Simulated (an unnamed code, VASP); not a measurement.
## Cross-check of Si3P2O11 (amorphous 75SiO2-25P2O5 (mol %)) between VASP and the unnamed code

Wanted: the spread between two codes on one cell, functional and k mesh. Of the first pair: The structure shown is the start of the unnamed-code relaxation below; VASP solves that cell, so the two are compared at the walk's first step.

Program: the unnamed code. Level of theory: plane waves, with VASP 6.6.1 beside it; PBE. Results are calculated unless marked as measured.

## 1. The starting structure

The cell holds 112 atoms: 21 Si, 14 P and 77 O. Cell: a = 11.792 Å, b = 11.792 Å, c = 11.792 Å, α = 90.0°, β = 90.0°, γ = 90.0°. As first built, before any earlier steps moved the atoms or strained the cell (in the runner's words): 112 atoms (21 Si, 14 P, 77 O) placed at random at 2.28 g/cm^3, melted at 5000 K for 10 ps at fixed volume with the Morse and Coulomb pair potential with partial charges (Pedone, Malavasi, Menziani, Cormack and Segre, J. Phys. Chem. B 110, 11780 (2006)). Quenched from 5000 K to 300 K at 50 K/ps and fixed volume, held 5 ps, then minimised at fixed cell.

## 2. The unnamed code: relaxation, PBE

The unnamed code runs on its default PAW (the set named soft_2) files.

The two programs are compared at the cell with which this relaxation starts, whose forces are those of its first step.

File input.yaml:

```yaml
crystal:
  lattice:
    - [11.7924, 0.0, 0.0]
    - [0.0, 11.7924, 0.0]
    - [0.0, 0.0, 11.7924]
  atoms:
    - { symbol: Si, position: [0.93512, 0.65869, 0.168] }
    - { symbol: Si, position: [0.08572, 0.00764, 0.25242] }
    - { symbol: Si, position: [0.15117, 0.72958, 0.0206] }
    - { symbol: Si, position: [0.52362, 0.06943, 0.34695] }
    - { symbol: Si, position: [0.62208, 0.12014, 0.58449] }
    - { symbol: Si, position: [0.84608, 0.71535, 0.41621] }
    - { symbol: Si, position: [0.01896, 0.4041, 0.22788] }
    - { symbol: Si, position: [0.59331, 0.65592, 0.426] }
    - { symbol: Si, position: [0.20088, 0.85681, 0.60152] }
    - { symbol: Si, position: [0.77019, 0.56544, 0.99595] }
    - { symbol: Si, position: [0.55426, 0.88576, 0.93171] }
    - { symbol: Si, position: [0.7852, 0.33267, 0.61694] }
    - { symbol: Si, position: [0.44552, 0.27113, 0.18936] }
    - { symbol: Si, position: [0.18788, 0.22659, 0.12032] }
    - { symbol: Si, position: [0.41064, 0.84508, 0.43267] }
    - { symbol: Si, position: [0.81482, 0.17681, 0.94157] }
    - { symbol: Si, position: [0.23036, 0.7783, 0.25678] }
    - { symbol: Si, position: [0.81555, 0.93526, 0.84302] }
    - { symbol: Si, position: [0.98608, 0.31843, 0.80462] }
    - { symbol: Si, position: [0.18608, 0.54202, 0.37926] }
    - { symbol: Si, position: [0.87266, 0.9728, 0.09263] }
    - { symbol: P, position: [0.20365, 0.17686, 0.85616] }
    - { symbol: P, position: [0.64237, 0.8861, 0.18866] }
    - { symbol: P, position: [0.28997, 0.53966, 0.89337] }
    - { symbol: P, position: [0.81233, 0.93094, 0.58193] }
    - { symbol: P, position: [0.13918, 0.92098, 0.83534] }
    - { symbol: P, position: [0.97147, 0.57809, 0.81992] }
    - { symbol: P, position: [0.04895, 0.63668, 0.57521] }
    - { symbol: P, position: [0.6589, 0.56792, 0.66067] }
    - { symbol: P, position: [0.57539, 0.29475, 0.95311] }
[... 76 atom lines left out ...]
    - { symbol: O, position: [0.43798, 0.97488, 0.40351] }
    - { symbol: O, position: [0.81916, 0.83823, 0.49035] }
    - { symbol: O, position: [0.28083, 0.41561, 0.91982] }
    - { symbol: O, position: [0.59884, 0.98374, 0.26452] }
    - { symbol: O, position: [0.0537, 0.1663, 0.56149] }
    - { symbol: O, position: [0.82436, 0.16247, 0.37038] }
kpoints:
  mp_grid: { grid: [1, 1, 1] }
hamiltonian:
  xc: pbe
scf:
  occupations: { method: fermi_dirac, width: 0.025 }
output:
  forces: true
relax:
  f_tol: 0.04
  max_steps: 250
  cell: {}
```

Started as:

```sh
> dft run input.yaml --threads 4 --pin off --max-ram 8192MiB --backend cpu --events-out ev --progress --plain --runs-dir out
```

Numbers of over 12 decimals in the logs are rounded to 6 here.

Output:

```text
Engine: dft, aarch64-unknown-linux-gnu
Pseudopotentials: kind: paw
Pseudopotential: Si, paw, valence charge 4, recommended cutoff 420 eV (normal), Si.paw
Pseudopotential: P, paw, valence charge 5, recommended cutoff 420 eV (normal), P.paw
Pseudopotential: O, paw, valence charge 6, recommended cutoff 420 eV (normal), O.paw
Functional definition: PBE
  parameter kappa = 0.804
  parameter beta = 0.066725
  exchange = pbe_x(kappa = kappa, mu = beta*pi^2/3)
  correlation = pbe_c(beta = beta)
Crystal: 112 atoms, lattice volume = 1639.859 Å³
Basis set: ecut = 420 eV, 31967 PW (Γ), exchange–correlation on 160×160×160 points (8 copies of the dense FFT grid, shifted against one another)
Bands: 420, of which v1, the nominal top of the filled ones, is band 308 counted from 1 (307 counted from 0)
Symmetry: 1 space group operations
Space group: P1 (ITA 1), of the structure as read, at distance tolerance 1.2e-4 Å
k-points: 1
Non-local potential: Si, projectors of the file, l = 0: 2, l = 1: 2, l = 2: 2
Non-local potential: P, projectors of the file, l = 0: 2, l = 1: 2, l = 2: 2
Non-local potential: O, projectors of the file, l = 0: 2, l = 1: 2, l = 2: 1
PAW form: soft (Blöchl's): semilocal exchange-correlation on the pseudo side does not see the compensation charge
PAW one-centre angular grid: Si, 110 points (default); XC on 64 Gauss nodes
PAW one-centre angular grid: P, 110 points (default); XC on 64 Gauss nodes
PAW one-centre angular grid: O, 110 points (default); XC on 64 Gauss nodes
Initial density: superposition of atomic densities (neutral atoms: chi_scale 0, normalization atom), corrected by the library's trained network
Initial wavefunctions: pseudopotential atomic-orbital guess
Functional: x = pbe(κ = 0.804, μ = 0.219515), c = pbe(β = 0.066725)
SCF iter   1: F=—  HF=-67685.821788 eV  |F-HF|=—  |Δ(HF+E_count)|=         —  Δρ=5.99e-3  dr2=1.13e0  ethr=1.77e-3  ⟨swp⟩=7.0  Hψ=2214  notcnv=0  defer=81
preconditioner: auto → Resta (q_TF=auto, 2.318 Å⁻¹)  ε∞=2.9  [insulator: Δε(μ)=2.313 eV  Ē_g=16.382 eV  σ=0.025 eV  W_gap=1.00  n_scr=340 (ndim 8)  ℏωp=22.8 eV  f_vac=0.235  D(μ)=0.00/eV (n_scr^D=0)  ε∞_Penn≈2.9]
SCF iter   2: F=—  HF=-67685.525717 eV  |F-HF|=—  |Δ(HF+E_count)|=   2.96e-1  Δρ=3.25e-3  dr2=2.61e-1  ethr=1.83e-4  ⟨swp⟩=3.0  Hψ=736  notcnv=0  defer=103
SCF iter   3: F=—  HF=-67685.451200 eV  |F-HF|=—  |Δ(HF+E_count)|=   7.45e-2  Δρ=1.35e-3  dr2=8.78e-2  ethr=4.24e-5  ⟨swp⟩=3.0  Hψ=736  notcnv=0  defer=108
SCF iter   4: F=—  HF=-67685.418925 eV  |F-HF|=—  |Δ(HF+E_count)|=   3.23e-2  Δρ=6.62e-4  dr2=8.38e-3  ethr=1.43e-5  ⟨swp⟩=3.0  Hψ=572  notcnv=0  defer=108
SCF iter   5: F=—  HF=-67685.417897 eV  |F-HF|=—  |Δ(HF+E_count)|=   1.03e-3  Δρ=3.84e-4  dr2=2.13e-3  ethr=1.36e-6  ⟨swp⟩=3.0  Hψ=764  notcnv=0  defer=103
SCF iter   6: F=—  HF=-67685.417683 eV  |F-HF|=—  |Δ(HF+E_count)|=   2.14e-4  Δρ=1.06e-4  dr2=1.65e-4  ethr=3.45e-7  ⟨swp⟩=2.0  Hψ=560  notcnv=0  defer=103
SCF iter   7: F=—  HF=-67685.417771 eV  |F-HF|=—  |Δ(HF+E_count)|=   8.86e-5  Δρ=6.21e-5  dr2=5.43e-5  ethr=2.68e-8  ⟨swp⟩=3.0  Hψ=586  notcnv=0  defer=103
SCF iter   8: F=—  HF=-67685.417373 eV  |F-HF|=—  |Δ(HF+E_count)|=   3.98e-4  Δρ=1.53e-5  dr2=4.00e-6  ethr=8.81e-9  ⟨swp⟩=3.0  Hψ=570  notcnv=0  defer=103
SCF iter   9: F=—  HF=-67685.417375 eV  |F-HF|=—  |Δ(HF+E_count)|=   1.43e-6  Δρ=7.77e-6  dr2=9.10e-7  ethr=6.49e-10  ⟨swp⟩=3.0  Hψ=658  notcnv=0  defer=103
SCF iter  10: F=—  HF=-67685.417375 eV  |F-HF|=—  |Δ(HF+E_count)|=   9.20e-8  Δρ=3.52e-6  dr2=1.92e-7  ethr=1.48e-10  ⟨swp⟩=3.0  Hψ=625  notcnv=0  defer=103
SCF iter  11: F=-67685.417375 eV  HF=-67685.417375 eV  |F-HF|=1.55e-8  |Δ(HF+E_count)|=   3.08e-8  Δρ=1.04e-6  dr2=2.27e-8  ethr=1.62e-11  ⟨swp⟩=5.0  Hψ=1398  notcnv=0
SCF 1 converged in 11 iterations: F = -67685.417375 eV  dr2 = 2.27e-8
  greatest PAW one-centre occupation: 0.876 electrons in one spin orbital (limit 2), on the O atom at site 49 (counted from 0), in its partial waves of l = 0
relax step   1: F+E_penalty+E_count = -67685.41737460 eV  Δ(F+E_penalty+E_count) = +0.000e0 eV  max|allowed force component| = 4.804e0 eV/Å  Δτ_max = 0.0000 Å  P = +0.647 GPa  Ω = 1639.859 Å³  (11 SCF iters, dr2 threshold 1.00e-7 eV, accepted)
Crystal: 112 atoms, lattice volume = 1623.285 Å³
Basis set: ecut = 420 eV, 31731 PW (Γ), exchange–correlation on 160×160×160 points (8 copies of the dense FFT grid, shifted against one another)
Initial density: handed on by an earlier stage of this run
Initial wavefunctions: those handed on with the density
iter 1 solved again at ethr=1.33e-4 eV; its pass at ethr=3.10e-3 eV (dr2=8.18e-1 eV) is discarded
SCF iter   1: F=—  HF=-67689.255363 eV  |F-HF|=—  |Δ(HF+E_count)|=         —  Δρ=8.89e-3  dr2=8.11e-1  ethr=1.33e-4  ⟨swp⟩=7.0  Hψ=2390  notcnv=0  defer=3
[...]
- { symbol: Si, position: [0.841846, 0.722301, 0.411003] }
    - { symbol: Si, position: [0.030141, 0.411901, 0.233817] }
    - { symbol: Si, position: [0.590244, 0.628581, 0.441906] }
    - { symbol: Si, position: [0.183733, 0.848191, 0.587899] }
    - { symbol: Si, position: [0.771272, 0.551726, 0.995820] }
    - { symbol: Si, position: [0.538310, 0.902973, 0.938322] }
    - { symbol: Si, position: [0.794272, 0.338160, 0.625575] }
    - { symbol: Si, position: [0.427163, 0.256537, 0.212778] }
    - { symbol: Si, position: [0.184686, 0.232948, 0.114965] }
    - { symbol: Si, position: [0.413456, 0.826068, 0.422994] }
    - { symbol: Si, position: [0.812771, 0.176066, 0.944107] }
    - { symbol: Si, position: [0.245908, 0.782441, 0.240994] }
    - { symbol: Si, position: [0.792508, 0.952489, 0.841476] }
    - { symbol: Si, position: [0.986313, 0.315338, 0.810870] }
    - { symbol: Si, position: [0.200803, 0.552680, 0.370920] }
    - { symbol: Si, position: [0.863316, 0.971347, 0.081324] }
    - { symbol: P, position: [0.208183, 0.172883, 0.848248] }
    - { symbol: P, position: [0.638301, 0.898205, 0.195783] }
    - { symbol: P, position: [0.304103, 0.549761, 0.865486] }
    - { symbol: P, position: [0.814917, 0.940505, 0.582321] }
    - { symbol: P, position: [0.136584, 0.921782, 0.824207] }
    - { symbol: P, position: [0.970987, 0.571625, 0.816900] }
    - { symbol: P, position: [0.037052, 0.633080, 0.567908] }
    - { symbol: P, position: [0.663104, 0.564051, 0.666624] }
    - { symbol: P, position: [0.559721, 0.281555, 0.979570] }
    - { symbol: P, position: [0.430019, 0.501672, 0.289917] }
    - { symbol: P, position: [0.818465, 0.308777, 0.369662] }
    - { symbol: P, position: [0.036930, 0.052269, 0.487669] }
    - { symbol: P, position: [0.454735, 0.221750, 0.757572] }
    - { symbol: P, position: [0.540001, 0.637949, 0.896101] }
    - { symbol: O, position: [0.257860, 0.762705, 0.101986] }
    - { symbol: O, position: [0.824290, 0.890712, 0.705399] }
    - { symbol: O, position: [0.655327, 0.941827, 0.858556] }
    - { symbol: O, position: [0.773062, 0.915445, 0.178450] }
    - { symbol: O, position: [0.146488, 0.111877, 0.171071] }
    - { symbol: O, position: [0.565645, 0.579217, 0.771055] }
    - { symbol: O, position: [0.718487, 0.444184, 0.693611] }
    - { symbol: O, position: [0.544367, 0.404208, 0.971173] }
    - { symbol: O, position: [0.040089, 0.720449, 0.090060] }
    - { symbol: O, position: [0.900518, 0.733235, 0.280341] }
    - { symbol: O, position: [0.210028, 0.602569, 0.963843] }
    - { symbol: O, position: [0.943798, 0.655601, 0.481863] }
    - { symbol: O, position: [0.423306, 0.593246, 0.939949] }
    - { symbol: O, position: [0.334157, 0.517963, 0.398965] }
    - { symbol: O, position: [0.468903, 0.328394, 0.694451] }
    - { symbol: O, position: [0.087893, 0.745410, 0.609744] }
    - { symbol: O, position: [0.976727, 0.567919, 0.670769] }
    - { symbol: O, position: [0.036824, 0.669385, 0.853212] }
    - { symbol: O, position: [0.640229, 0.612323, 0.973498] }
    - { symbol: O, position: [0.971031, 0.528560, 0.192228] }
    - { symbol: O, position: [0.319792, 0.176043, 0.766056] }
    - { symbol: O, position: [0.181076, 0.678804, 0.316623] }
    - { symbol: O, position: [0.842039, 0.573964, 0.856418] }
    - { symbol: O, position: [0.425386, 0.973801, 0.936960] }
[...]
- { symbol: O, position: [0.506492, 0.738374, 0.475784] }
    - { symbol: O, position: [0.012138, 0.036083, 0.355917] }
    - { symbol: O, position: [0.448564, 0.959634, 0.431463] }
    - { symbol: O, position: [0.825161, 0.847854, 0.484323] }
    - { symbol: O, position: [0.298994, 0.424091, 0.873894] }
    - { symbol: O, position: [0.597191, 1.018502, 0.252395] }
    - { symbol: O, position: [0.082483, 0.160090, 0.526535] }
    - { symbol: O, position: [0.813359, 0.184758, 0.398674] }
```

Run time: 7.8 min. Hardware: 4 threads of Arm Neoverse V1, shared host; peak memory 2.1 GiB.

The column dr2 measures how far the density is from self-consistency, as an energy; F and HF (Harris–Foulkes) agree once it is small.

## 3. VASP: single point, PBE, start cell, pair 1

The same cell, functional, mesh and smearing now go to VASP, with its own data sets.

Lines of VASP's logs that name or quote its potential files are left out.

File INCAR:

```
SYSTEM = Si3P2O11
PREC = Accurate
ENCUT = 520
EDIFF = 1E-06
NELM = 120
ISMEAR = -1
SIGMA = 0.025
LREAL = Auto
ALGO = Normal
GGA = PE
NBANDS = 400
LORBIT = 11
LWAVE = .FALSE.
LCHARG = .FALSE.
ISIF = 2
LASPH = .TRUE.
GGA_COMPAT = .FALSE.
EFERMI = MIDGAP
NCORE = 4
```

File POSCAR:

```
Si3P2O11
1.0
   11.7924000000      0.0000000000      0.0000000000
    0.0000000000     11.7924000000      0.0000000000
    0.0000000000      0.0000000000     11.7924000000
Si P O
21 14 77
Direct
    0.9351192293      0.6586869509      0.1679980326
    0.0857162240      0.0076405142      0.2524168108
    0.1511736373      0.7295800685      0.0205980123
    0.5236169058      0.0694260710      0.3469522743
    0.6220786269      0.1201366982      0.5844866185
    0.8460788304      0.7153505648      0.4162087446
    0.0189613649      0.4040992504      0.2278840609
    0.5933058580      0.6559224585      0.4260031885
    0.2008836200      0.8568060785      0.6015230148
    0.7701909705      0.5654404532      0.9959465418
    0.5542637631      0.8857569282      0.9317102541
    0.7852006377      0.3326718904      0.6169397239
    0.4455242359      0.2711322547      0.1893592483
    0.1878837217      0.2265866151      0.1203232590
    0.4106373597      0.8450781860      0.4326684984
    0.8148214104      0.1768087921      0.9415725382
    0.2303602320      0.7782978868      0.2567840304
    0.8155506937      0.9352633900      0.8430175367
    0.9860757776      0.3184339066      0.8046199247
    0.1860774736      0.5420185882      0.3792612191
    0.8726637495      0.9727960381      0.0926274550
    0.2036481123      0.1768596723      0.8561615956
    0.6423713578      0.8860961297      0.1886638852
    0.2899664190      0.5396611377      0.8933720023
    0.8123282792      0.9309385706      0.5819341271
    0.1391828635      0.9209830060      0.8353431023
    0.9714731522      0.5780926699      0.8199179132
    0.0489467793      0.6366812523      0.5752094569
    0.6588989519      0.5679166243      0.6606712798
    0.5753875377      0.2947491605      0.9531138700
[... 76 atom lines left out ...]
    0.4379770021      0.9748821275      0.4035141277
    0.8191631899      0.8382263153      0.4903497168
    0.2808334181      0.4156066619      0.9198212408
    0.5988433228      0.9837437672      0.2645178250
    0.0537040806      0.1663020250      0.5614887555
    0.8243614531      0.1624690479      0.3703826193
```

File KPOINTS:

```
Automatic mesh
0
Gamma
1 1 1
0 0 0
```

PAW data sets: Si, P and O (PBE family, release 64).

Started as:

```sh
> mpirun -np 16 vasp_gam
```

Output:

```text
[banner, memory and clock lines left out]
running   16 mpi-ranks, on    1 nodes
[...]
LDA part: xc-table for (Slater+PW92), standard interpolation
 POSCAR, INCAR and KPOINTS ok, starting setup
[...]
entering main loop
       N       E                     dE             d eps       ncg     rms          rms(c)
DAV:   1     0.586679032840E+04    0.58668E+04   -0.36431E+05   816   0.149E+03
DAV:   2    -0.432211367201E+03   -0.62990E+04   -0.61143E+04   976   0.374E+02
DAV:   3    -0.942134594648E+03   -0.50992E+03   -0.50641E+03   960   0.114E+02
DAV:   4    -0.952624783277E+03   -0.10490E+02   -0.10441E+02   984   0.174E+01
[...]
DAV:  19    -0.825038413558E+03    0.29589E-05   -0.29389E-06   784   0.350E-03    0.222E-02
DAV:  20    -0.825038408982E+03    0.45758E-05   -0.24311E-05   936   0.116E-02    0.146E-02
DAV:  21    -0.825038408133E+03    0.84857E-06   -0.73390E-06   944   0.609E-03
   1 F= -.82503841E+03 E0= -.82503841E+03  d E =-.400992E-09
```

Parts of OUTCAR (step 3):

```text
  FREE ENERGIE OF THE ION-ELECTRON SYSTEM (eV)
  ---------------------------------------------------
  free  energy   TOTEN  =      -825.0384081332 eV

  energy  without entropy=     -825.0384081328  energy(sigma->0) =     -825.03840813
```

The run ends at a pressure of 0.25 GPa, with forces up to 5.7 eV/Å.

## 4. Differences

Known differences besides the potentials themselves: the cutoff is 420 eV in the unnamed code and 520 eV in VASP (PREC = Accurate, projectors in real space). Total energies have different zeros and are not compared.

Forces on 10 of the 112 atoms, those with the largest forces and the largest differences (eV/Å; atoms numbered as in POSCAR):

```
atom         unnamed x, y, z            VASP x, y, z
 P24  -3.557, -2.579, -3.869  -3.467, -2.488, -3.749
 P26  -4.253, -1.040, -1.785  -4.115, -1.011, -1.723
 P27    -0.370, 1.587, 4.580    -0.337, 1.524, 4.487
 P29    4.037, 2.672, -1.177    3.909, 2.601, -1.149
 P31   -1.797, 2.176, -4.392   -1.702, 2.102, -4.231
 P32  -3.103, -3.307, -0.836  -2.995, -3.206, -0.828
 P34    2.681, 4.803, -2.008    2.646, 4.695, -1.867
 O67    1.192, -1.498, 1.350    1.145, -1.304, 1.385
 O91    2.656, 1.257, -1.122    2.491, 1.180, -1.018
 O99    1.242, -0.526, 0.757    1.072, -0.635, 0.658
```

The forces differ by 57 meV/Å r.m.s., which is 4.6 % of the r.m.s. force of 1.237 eV/Å (both taken over all components).

## 5. The unnamed code: relaxation, PBE

This run makes the geometry at which the two programs are then compared. The cell compared in this pair holds 1555.76 Å³, against 1639.86 Å³ for the pair before.

The structure compared here is the end of the unnamed-code relaxation.

This is the run of step 2 again, met here at its other cell.

(Continued in part 2 of 2.)

[Lines on the potential files, build, host, timing and source positions are cut from VASP's logs without a mark.]

[Logs are printed without paths, hosts, clocks, repeated set-up lines and the standing remarks that a program may print on its own settings, such as how far it seeks lower states.]

[Hosts, paths, dates, database ids (printed as entryN), source tags and the programs' standing remarks are cut or masked in the printed files.]

[VASP runs that did not converge can be left out without a line of their own.]
